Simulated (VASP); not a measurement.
# LiRh (P-6m2) in VASP: a series of runs, part 3 of 3

VASP 6.6.1. The steps go on from the part before.

### 6 Relaxation of shape and atoms at fixed volume, PBEsol (volume scaled by 1.06)

Input file INCAR:

```
SYSTEM = LiRh
ALGO     = Normal         ! electronic algorithm
EDIFF    = 1E-6           ! SCF threshold, eV
EDIFFG   = -0.01          ! ionic threshold
ENCUT    = 600            ! plane-wave cutoff, eV
GGA      = PS             ! functional
IBRION   = 2              ! ionic algorithm
ISIF     = 4              ! what is computed and relaxed
ISMEAR   = 0              ! smearing method
LASPH    = .True.         ! aspherical terms in the spheres
LCHARG   = .False.        ! write CHGCAR
LREAL    = .False.        ! projectors in reciprocal space
LWAVE    = .False.        ! write WAVECAR
NELM     = 100            ! most SCF steps
NSW      = 50             ! ionic steps
PREC     = Accurate       ! precision mode
SIGMA    = 0.1            ! smearing width, eV
```

Input file KPOINTS:

```
k-points
0
Gamma
  18 18 10
  0 0 0
```

Input file POSCAR:

```
LiRh
1.0
    2.6688613417      0.0000000000      0.0000000000
   -1.3344306709      2.3113017211      0.0000000000
    0.0000000000      0.0000000000      4.4382961769
Li Rh
1 1
Direct
    0.0000000000      0.0000000000      0.5000000000
    0.6666666667      0.3333333333      0.0000000000
```

Potentials or basis: VASP PAW PBE potentials, release 64 (Li_sv, Rh_pv).

On the command line:

```console
cat potpaw_PBE.64/Li_sv/POTCAR potpaw_PBE.64/Rh_pv/POTCAR > POTCAR
mpirun -np 1 vasp_std > vasp.out
```

OUTCAR:

```text
SYSTEM = LiRh
   EDIFF = 1E-6
   EDIFFG = -0.01
   ENCUT = 600
   GGA = PS
   IBRION = 2
   ISIF = 4
   ISMEAR = 0
   LASPH = .True.
   LREAL = .False.
   NELM = 100
   NSW = 50
   PREC = Accurate

 ion  position               nearest neighbor table
   1  0.000  0.000  0.500-   2 2.70   2 2.70   2 2.70   2 2.70   2 2.70   2 2.70
   2  0.667  0.333  0.000-   1 2.70   1 2.70   1 2.70   1 2.70   1 2.70   1 2.70

  LATTYP: Found a hexagonal cell.
 ALAT       =     2.6688613417
 C/A-ratio  =     1.6629924184

  Lattice vectors:

 A1 = (   2.6688613417,   0.0000000000,   0.0000000000)
 A2 = (  -1.3344306709,   2.3113017211,   0.0000000000)
 A3 = (   0.0000000000,   0.0000000000,   4.4382961769)

Analysis of symmetry for initial positions (statically):
=====================================================================
 Subroutine PRICEL returns:
 Original cell was already a primitive cell.

 Routine SETGRP: Setting up the symmetry group for a
 hexagonal supercell.

 Subroutine GETGRP returns: Found 12 space group operations
 (whereof 12 operations were pure point group operations)
 out of a pool of 24 trial point group operations.

The static configuration has the point symmetry D_3h.

Analysis of symmetry for dynamics (positions and initial velocities):
=====================================================================
 Subroutine PRICEL returns:
 Original cell was already a primitive cell.

 Routine SETGRP: Setting up the symmetry group for a
 hexagonal supercell.

 Subroutine GETGRP returns: Found 12 space group operations
 (whereof 12 operations were pure point group operations)
 out of a pool of 24 trial point group operations.

The dynamic configuration has the point symmetry D_3h.

 Subroutine INISYM returns: Found 12 space group operations
 (whereof 12 operations are pure point group operations),
 and found     1 'primitive' translations

----------------------------------------------------------------------------------------

                                     Primitive cell

  volume of cell :      27.3778

[... 129 lines left out ...]

 number of electron      17.9999997 magnetization

 Free energy of the ion-electron system (eV)
  ---------------------------------------------------
  ext. energy  EPLUGINS =         0.00000000
  ---------------------------------------------------
  free energy    TOTEN  =       -10.35181314 eV

  energy without entropy =      -10.34523323  energy(sigma->0) =      -10.34852319

------------------------ aborting loop because EDIFF is reached ----------------------------------------

  FORCE on cell =-STRESS in cart. coord.  units (eV):
  Direction    XX          YY          ZZ          XY          YZ          ZX
  --------------------------------------------------------------------------------------
  -------------------------------------------------------------------------------------
  Total       -1.1982707     -1.1982707     -0.8695043      0.0000000     -0.0000000      0.0000000
  in kB      -70.1239847    -70.1239847    -50.8842490      0.0000000     -0.0000000      0.0000000
  external PRESSURE =     -63.7107395 kB  Pullay stress =       0.0000000 kB
[... 59 lines left out ...]
--------------------------------------- Ionic step        3  -------------------------------------------

 number of electron      17.9999997 magnetization

 Free energy of the ion-electron system (eV)
  ---------------------------------------------------
  ext. energy  EPLUGINS =         0.00000000
  ---------------------------------------------------
  free energy    TOTEN  =       -10.35284150 eV

  energy without entropy =      -10.34635766  energy(sigma->0) =      -10.34959958

 E-fermi :   6.1717     XC(G=0): -11.2113

 val. band max:        6.1703798376   @ k =   0.1111   0.1111   0.0000
 cond. band min:       6.1774063725   @ k =   0.1667   0.0556   0.1000
 fundamental gap:      0.0070265349
 Fermi energy:         6.1716729093

 k-point     1 :       0.0000    0.0000    0.0000
  band No.  band energies     occupation
      1     -39.4734      2.00000
      2     -39.4734      2.00000
      3     -39.4649      2.00000
      4     -38.5166      2.00000
      5       0.2796      2.00000
      6       2.6268      2.00000
      7       4.1231      2.00000
      8       4.1231      2.00000
      9       6.4589      0.00005
     10       6.4589      0.00005
     11       6.6888      0.00000
     12      13.0963      0.00000
     13      23.7574      0.00000
[... 354 lines left out ...]
  band No.  band energies     occupation
      1     -40.0583      2.00000
      2     -39.6648      2.00000
      3     -39.3755      2.00000
      4     -38.4546      2.00000
      5       1.8226      2.00000
      6       2.8762      2.00000
      7       4.3158      2.00000
      8       5.4301      2.00000
      9       5.9723      1.99519
     10       8.6622      0.00000
     11      11.5026      0.00000
     12      14.0975      0.00000
     13      15.3717      0.00000

 [... further k-points ...]
[... 5 lines left out ...]
  --------------------------------------------------------------------------------------
  -------------------------------------------------------------------------------------
  Total       -1.0280052     -1.0280052     -1.0172209      0.0000000     -0.0000000      0.0000000
  in kB      -60.1598796    -60.1598796    -59.5287718      0.0000000     -0.0000000      0.0000000
  external PRESSURE =     -59.9495103 kB  Pullay stress =       0.0000000 kB
[... 17 lines left out ...]
  FREE ENERGIE OF THE ION-ELECTRON SYSTEM (eV)
  ---------------------------------------------------
  free  energy   TOTEN  =       -10.3528415022 eV

  energy  without entropy=      -10.3463576638  energy(sigma->0) =      -10.34959958

 reached required accuracy - stopping structural energy minimisation
```

It took 2.9 min on 1 thread of Intel Xeon 8259CL, shared host; peak memory 0.24 GiB.

What came out:

| Quantity | Value |
| --- | --- |
| Free energy | -10.3528 eV |
| Energy gained by relaxing | 0.5 meV/atom |
| Ionic steps | 3 |
| Pressure after relaxing | -6.0 GPa |
| Band gap on the k mesh | zero (band 9 reaches 7.68 eV, above the bottom of band 10 at 5.94 eV) |

The path:
| step | energy change (eV) | largest force (eV/Å) | pressure (GPa) | volume (Å³) |
| --- | --- | --- | --- | --- |
| 1 | 0.0000 | 0.0000 | -6.37 | 27.38 |
| 2 | -0.0010 | 0.0000 | -6.05 | 27.38 |
| 3 | -0.0010 | 0.0000 | -5.99 | 27.38 |

Final structure:
```yaml
crystal:
  lattice:
    - [2.66071, 0.00000, 0.00000]
    - [-1.33035, 2.30424, 0.00000]
    - [0.00000, 0.00000, 4.46553]
  atoms:
    - { symbol: Li, position: [0.00000, 0.00000, 0.50000] }
    - { symbol: Rh, position: [0.66667, 0.33333, 0.00000] }
```

Caveat: the cell differs from its parent crystal (volume scaled by 1.06); the cutoff is under 1.25 times the usual one of these potentials, so pressure, stress and relaxed cells hold a basis-set (Pulay) error; the PAW data sets were made with another functional, which shifts forces and pressure a little.

### 7 The runs side by side

| task | potentials or basis | cell | k mesh | cutoff (eV) | second run | gap on the mesh (eV) | pressure (GPa) |
| --- | --- | --- | --- | --- | --- | --- | --- |
| single point | VASP PAW PBE potentials, release 64 (Li_sv, Rh_sv_GW) | a = 2.524, b = 2.524, c = 3.901 Å, angles 90.0, 90.0, 120.0°, 2 atoms | 21 × 21 × 10 | 750 | valence_matched | none | 30.0 |
| relaxation of shape and atoms at fixed volume | VASP PAW PBE potentials, release 64 (Li_sv, Rh_pv) | relaxed from a = 2.581, b = 2.581, c = 4.210 Å, angles 90.0, 90.0, 120.0°, 2 atoms | 18 × 18 × 10 | 600 | - | none | 7.9 |
| relaxation of shape and atoms at fixed volume | VASP PAW PBE potentials, release 64 (Li_sv, Rh_pv) | relaxed from a = 2.599, b = 2.599, c = 4.282 Å, angles 90.0, 90.0, 120.0°, 2 atoms | 18 × 18 × 10 | 600 | - | none | 3.6 |
| relaxation of shape and atoms at fixed volume | VASP PAW PBE potentials, release 64 (Li_sv, Rh_pv) | relaxed from a = 2.652, b = 2.652, c = 4.369 Å, angles 90.0, 90.0, 120.0°, 2 atoms | 18 × 18 × 10 | 600 | - | none | -3.3 |
| relaxation of shape and atoms at fixed volume | VASP PAW PBE potentials, release 64 (Li_sv, Rh_pv) | relaxed from a = 2.669, b = 2.669, c = 4.438 Å, angles 90.0, 90.0, 120.0°, 2 atoms | 18 × 18 × 10 | 600 | - | none | -6.0 |

Alike in all rows: level PBEsol; no spin polarisation; smearing gaussian 0.1 eV.

Caveats: the PAW data sets were made with another functional, which shifts forces and pressure a little; the cutoff is under 1.25 times the usual one of these potentials, so pressure, stress and relaxed cells hold a basis-set (Pulay) error (some runs).

Absolute energies hang on the potentials; compare differences alone.
